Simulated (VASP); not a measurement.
# Zn on the In site in InP, part 4 of 8

Aim: the formation energy and local structure of Zn on the In site in InP. The start is a cell from a database of measured crystal structures.

VASP 6.6.1, plane waves and PAW; the level of theory is named at each step.

So far. Step 2 (Relaxing the host crystal): The run ended after 3 ionic steps, 0.015 eV below its first step, once forces and stress met EDIFFG = -0.02.

The database entry behind the starting cell differs from later determinations by our own check (0.1 to 0.3 % short, probably kX units), so it need not match the best structure at ambient conditions.

## Step 4: The perfect supercell

Level of this step: PBEsol; plane waves and PAW (In, P) (VASP).

System of this step: InP. The cell holds 54 atoms: 27 In and 27 P. Its edges and angles: a = 12.581 Å, b = 12.581 Å, c = 12.581 Å, α = 60.0°, β = 60.0°, γ = 60.0°. It derives from InP.

The same cell, mesh and cutoff without the defect give the energy to subtract and, in a gapped host, the band edges to count from, so that most errors cancel.

INCAR

```
SYSTEM = InP
PREC = Normal
ENCUT = 300
EDIFF = 1E-05
NELM = 120
ISMEAR = 0
SIGMA = 0.05
LREAL = Auto
ALGO = Fast
GGA = PS
NBANDS = 152
LORBIT = 11
LWAVE = .FALSE.
LCHARG = .FALSE.
KPAR = 4
NCORE = 2
```

POSCAR

```
InP
1.0
    0.0000000000      8.8963207311      8.8963207311
    8.8963207311      0.0000000000      8.8963207311
    8.8963207311      8.8963207311      0.0000000000
In P
27 27
Direct
    0.0000000000      0.0000000000      0.0000000000
    0.0000000000      0.0000000000      0.3333333333
    0.0000000000      0.0000000000      0.6666666667
    0.0000000000      0.3333333333      0.0000000000
    0.0000000000      0.3333333333      0.3333333333
    0.0000000000      0.3333333333      0.6666666667
    0.0000000000      0.6666666667      0.0000000000
    0.0000000000      0.6666666667      0.3333333333
    0.0000000000      0.6666666667      0.6666666667
    0.3333333333      0.0000000000      0.0000000000
    0.3333333333      0.0000000000      0.3333333333
    0.3333333333      0.0000000000      0.6666666667
    0.3333333333      0.3333333333      0.0000000000
    0.3333333333      0.3333333333      0.3333333333
    0.3333333333      0.3333333333      0.6666666667
    0.3333333333      0.6666666667      0.0000000000
    0.3333333333      0.6666666667      0.3333333333
    0.3333333333      0.6666666667      0.6666666667
    0.6666666667      0.0000000000      0.0000000000
    0.6666666667      0.0000000000      0.3333333333
    0.6666666667      0.0000000000      0.6666666667
    0.6666666667      0.3333333333      0.0000000000
    0.6666666667      0.3333333333      0.3333333333
    0.6666666667      0.3333333333      0.6666666667
    0.6666666667      0.6666666667      0.0000000000
    0.6666666667      0.6666666667      0.3333333333
    0.6666666667      0.6666666667      0.6666666667
    0.2500000000      0.2500000000      0.2500000000
    0.2500000000      0.2500000000      0.5833333333
    0.2500000000      0.2500000000      0.9166666667
    0.2500000000      0.5833333333      0.2500000000
    0.2500000000      0.5833333333      0.5833333333
    0.2500000000      0.5833333333      0.9166666667
    0.2500000000      0.9166666667      0.2500000000
    0.2500000000      0.9166666667      0.5833333333
    0.2500000000      0.9166666667      0.9166666667
    0.5833333333      0.2500000000      0.2500000000
    0.5833333333      0.2500000000      0.5833333333
    0.5833333333      0.2500000000      0.9166666667
    0.5833333333      0.5833333333      0.2500000000
    0.5833333333      0.5833333333      0.5833333333
    0.5833333333      0.5833333333      0.9166666667
    0.5833333333      0.9166666667      0.2500000000
    0.5833333333      0.9166666667      0.5833333333
    0.5833333333      0.9166666667      0.9166666667
    0.9166666667      0.2500000000      0.2500000000
    0.9166666667      0.2500000000      0.5833333333
    0.9166666667      0.2500000000      0.9166666667
    0.9166666667      0.5833333333      0.2500000000
    0.9166666667      0.5833333333      0.5833333333
    0.9166666667      0.5833333333      0.9166666667
    0.9166666667      0.9166666667      0.2500000000
    0.9166666667      0.9166666667      0.5833333333
    0.9166666667      0.9166666667      0.9166666667
```

KPOINTS

```
Automatic mesh
0
Gamma
2 2 2
0 0 0
```

The projector-augmented-wave data sets are In and P (PBE family, release 64).

The run is started by

```console
$ mpirun -np 8 vasp_std
```

What it wrote:

```text
[banner, memory and clock lines left out]
running    8 mpi-ranks, on    1 nodes
 distrk:  each k-point on    2 cores,    4 groups
 distr:  one band on    2 cores,    1 groups

 POSCAR found type information on POSCAR InP
 POSCAR found :  2 types and      54 ions
 [... a notice as in an earlier step ...]

 LDA part: xc-table for (Slater+PW92), standard interpolation
 POSCAR, INCAR and KPOINTS ok, starting setup
 FFT: planning ... GRIDC
 FFT: planning ... GRID_SOFT
 FFT: planning ... GRID
 WAVECAR not read
 entering main loop
       N       E                     dE             d eps       ncg     rms          rms(c)
DAV:   1     0.644222927780E+03    0.64422E+03   -0.55040E+04   912   0.729E+02
DAV:   2    -0.183252278491E+03   -0.82748E+03   -0.79129E+03  1096   0.147E+02
DAV:   3    -0.253156296824E+03   -0.69904E+02   -0.69045E+02  1120   0.445E+01
DAV:   4    -0.254899363563E+03   -0.17431E+01   -0.17302E+01  1112   0.802E+00
DAV:   5    -0.254954739745E+03   -0.55376E-01   -0.55220E-01  1160   0.133E+00    0.288E+01
RMM:   6    -0.245647297172E+03    0.93074E+01   -0.14356E+01   915   0.484E+00    0.165E+01
RMM:   7    -0.244475795146E+03    0.11715E+01   -0.16003E+01   945   0.492E+00    0.469E+00
RMM:   8    -0.244173258459E+03    0.30254E+00   -0.31880E+00   937   0.282E+00    0.147E+00
RMM:   9    -0.244128043162E+03    0.45215E-01   -0.38454E-01  1064   0.110E+00    0.855E-01
RMM:  10    -0.244129406094E+03   -0.13629E-02   -0.56431E-02  1140   0.455E-01    0.370E-01
RMM:  11    -0.244130347699E+03   -0.94160E-03   -0.21742E-02  1086   0.267E-01    0.257E-01
RMM:  12    -0.244129896402E+03    0.45130E-03   -0.24310E-03  1125   0.115E-01    0.134E-01
RMM:  13    -0.244129722716E+03    0.17369E-03   -0.37286E-03  1099   0.940E-02    0.185E-01
RMM:  14    -0.244129703744E+03    0.18972E-04   -0.51184E-04  1118   0.481E-02    0.471E-02
RMM:  15    -0.244129715146E+03   -0.11403E-04   -0.14540E-04  1113   0.214E-02    0.544E-02
RMM:  16    -0.244129723658E+03   -0.85121E-05   -0.22033E-05   796   0.858E-03
   1 F= -.24412972E+03 E0= -.24412972E+03  d E =-.295486E-11
```

Wall time 28 s (8 MPI ranks of AMD EPYC 9R45, shared host); peak memory 2.7 GiB.

From OUTCAR (step 4):

```text
  LATTYP: Found a face centered cubic cell.
 ALAT       =    17.7926414622

The static configuration has the point symmetry T_d .

 Found      3 irreducible k-points:

   k-points           NKPTS =      3   k-points in BZ     NKDIM =      3   number of bands    NBANDS=    152

   dimension x,y,z NGX =    54 NGY =   54 NGZ =   54
   dimension x,y,z NGXF=   108 NGYF=  108 NGZF=  108

   ENCUT  =  300.0 eV  22.05 Ry    4.70 a.u.  17.77 17.77 17.77*2*pi/ulx,y,z

   NELECT =     216.0000    total number of electrons

 E-fermi :   3.6904

 k-point     1 :       0.0000    0.0000    0.0000
  band No.  band energies     occupation
    ...
    104       2.7113      2.00000
    105       2.7113      2.00000
    106       3.4557      2.00000
    107       3.4557      2.00000
    108       3.4557      2.00000
    109       3.9363      0.00000
    110       4.9748      0.00000
    111       4.9748      0.00000
    112       4.9748      0.00000
    113       4.9748      0.00000
    ...

 k-point     2 :       0.5000    0.0000    0.0000
  band No.  band energies     occupation
    ...
    104       2.5250      2.00000
    105       3.1636      2.00000
    106       3.1636      2.00000
    107       3.1636      2.00000
    108       3.1636      2.00000
    109       4.8214      0.00000
    110       5.0990      0.00000
    111       5.0990      0.00000
    112       5.6372      0.00000
    113       5.6372      0.00000
    ...

  Total       -1.5343029     -1.5343029     -1.5343029      0.0000000      0.0000000      0.0000000
  in kB       -1.7456629     -1.7456629     -1.7456629      0.0000000      0.0000000      0.0000000
  external PRESSURE =      -1.7456629 kB  Pullay stress =       0.0000000 kB

  energy-cutoff  :      300.00
  volume of cell :     1408.19
      direct lattice vectors                 reciprocal lattice vectors
     0.000000000  8.896320731  8.896320731    -0.056203010  0.056203010  0.056203010
     8.896320731  0.000000000  8.896320731     0.056203010 -0.056203010  0.056203010
     8.896320731  8.896320731  0.000000000     0.056203010  0.056203010 -0.056203010

 POSITION                                       TOTAL-FORCE (eV/Angst)
 -----------------------------------------------------------------------------------
      0.00000      0.00000      0.00000         0.000000      0.000000     -0.000000
      2.96544      2.96544      0.00000         0.000000      0.000000     -0.000000
      5.93088      5.93088      0.00000         0.000000      0.000000     -0.000000
      2.96544      0.00000      2.96544         0.000000      0.000000     -0.000000
      5.93088      2.96544      2.96544         0.000000      0.000000     -0.000000
      8.89632      5.93088      2.96544         0.000000      0.000000     -0.000000
      5.93088      0.00000      5.93088         0.000000      0.000000     -0.000000
      8.89632      2.96544      5.93088         0.000000      0.000000     -0.000000
     11.86176      5.93088      5.93088         0.000000      0.000000     -0.000000
      0.00000      2.96544      2.96544         0.000000      0.000000     -0.000000
      2.96544      5.93088      2.96544         0.000000      0.000000     -0.000000
      5.93088      8.89632      2.96544         0.000000      0.000000     -0.000000
      2.96544      2.96544      5.93088         0.000000      0.000000     -0.000000
      5.93088      5.93088      5.93088         0.000000      0.000000     -0.000000
      8.89632      8.89632      5.93088         0.000000      0.000000     -0.000000
      5.93088      2.96544      8.89632         0.000000      0.000000     -0.000000
      8.89632      5.93088      8.89632         0.000000      0.000000     -0.000000
     11.86176      8.89632      8.89632        -0.000000      0.000000     -0.000000
      0.00000      5.93088      5.93088         0.000000      0.000000     -0.000000
      2.96544      8.89632      5.93088         0.000000      0.000000     -0.000000
      5.93088     11.86176      5.93088         0.000000      0.000000     -0.000000
      2.96544      5.93088      8.89632         0.000000      0.000000     -0.000000
      5.93088      8.89632      8.89632         0.000000      0.000000     -0.000000
      8.89632     11.86176      8.89632         0.000000      0.000000     -0.000000
      5.93088      5.93088     11.86176         0.000000      0.000000     -0.000000
      8.89632      8.89632     11.86176         0.000000      0.000000     -0.000000
     11.86176     11.86176     11.86176         0.000000      0.000000     -0.000000
      4.44816      4.44816      4.44816        -0.000000     -0.000000     -0.000000
      7.41360      7.41360      4.44816         0.000000     -0.000000      0.000000
     10.37904     10.37904      4.44816        -0.000000     -0.000000     -0.000000
      7.41360      4.44816      7.41360        -0.000000     -0.000000      0.000000
     10.37904      7.41360      7.41360        -0.000000     -0.000000      0.000000
     13.34448     10.37904      7.41360        -0.000000     -0.000000     -0.000000
     10.37904      4.44816     10.37904        -0.000000     -0.000000      0.000000
     13.34448      7.41360     10.37904         0.000000      0.000000      0.000000
     16.30992     10.37904     10.37904        -0.000000     -0.000000     -0.000000
      4.44816      7.41360      7.41360        -0.000000     -0.000000     -0.000000
      7.41360     10.37904      7.41360        -0.000000     -0.000000      0.000000
[...]
-----------------------------------------------------------------------------------
    total drift:                               -0.000002     -0.000002     -0.000030

  FREE ENERGIE OF THE ION-ELECTRON SYSTEM (eV)
  ---------------------------------------------------
  free  energy   TOTEN  =      -244.1297236585 eV

  energy  without entropy=     -244.1297236585  energy(sigma->0) =     -244.12972366

 total charge
# of ion       s       p       d       tot
------------------------------------------
    1        1.185   1.434   0.228   2.847
    2        1.185   1.434   0.228   2.847
    3        1.185   1.434   0.228   2.847
    4        1.185   1.434   0.228   2.847
    5        1.185   1.434   0.228   2.847
    6        1.185   1.434   0.228   2.847
    7        1.185   1.434   0.228   2.847
    8        1.185   1.434   0.228   2.847
    9        1.185   1.434   0.228   2.847
   10        1.185   1.434   0.228   2.847
   11        1.185   1.434   0.228   2.847
   12        1.185   1.434   0.228   2.847
   13        1.185   1.434   0.228   2.847
   14        1.185   1.434   0.228   2.847
   15        1.185   1.434   0.228   2.847
   16        1.185   1.434   0.228   2.847
   17        1.185   1.434   0.228   2.847
   18        1.185   1.434   0.228   2.847
   19        1.185   1.434   0.228   2.847
   20        1.185   1.434   0.228   2.847
   21        1.185   1.434   0.228   2.847
   22        1.185   1.434   0.228   2.847
   23        1.185   1.434   0.228   2.847
   24        1.185   1.434   0.228   2.847
   25        1.185   1.434   0.228   2.847
   26        1.185   1.434   0.228   2.847
   27        1.185   1.434   0.228   2.847
   28        1.032   1.470   0.000   2.502
   29        1.032   1.470   0.000   2.502
   30        1.032   1.470   0.000   2.502
   31        1.032   1.470   0.000   2.502
   32        1.032   1.470   0.000   2.502
   33        1.032   1.470   0.000   2.502
   34        1.032   1.470   0.000   2.502
   35        1.032   1.470   0.000   2.502
   36        1.032   1.470   0.000   2.502
   37        1.032   1.470   0.000   2.502
[...]
--------------------------------------------------
tot         59.871  78.398   6.152 144.421

[... 1 part as in an earlier step ...]

[... 4 further parts left out ...]
```

Numbers from this step:

```
electronic cycles   : 16
electrons           : 216
free energy (TOTEN) : -244.1297 eV
Fermi energy        : 3.690 eV
gap on the k-mesh   : 0.4806 eV
```

No direct gap is given, since this cell folds other wave vectors onto the zone centre.

The perfect cell has a gap of 0.48 eV on this mesh, with its valence-band top at 3.456 eV, and charged states follow.

(Continued in part 5 of 8.)

[Lines on the potential files, build, host, timing and source positions are cut from VASP's logs without a mark.]

[Logs are printed without paths, hosts, clocks, repeated set-up lines and the standing remarks that a program may print on its own settings, such as how far it seeks lower states.]

[Hosts, paths, dates, database ids (printed as entryN), source tags and the programs' standing remarks are cut or masked in the printed files.]

[In band tables of VASP the shares of atoms and orbitals are scaled to a sum of 1 inside the atoms' spheres.]

[Runs that stopped without an error message from VASP are left out.]
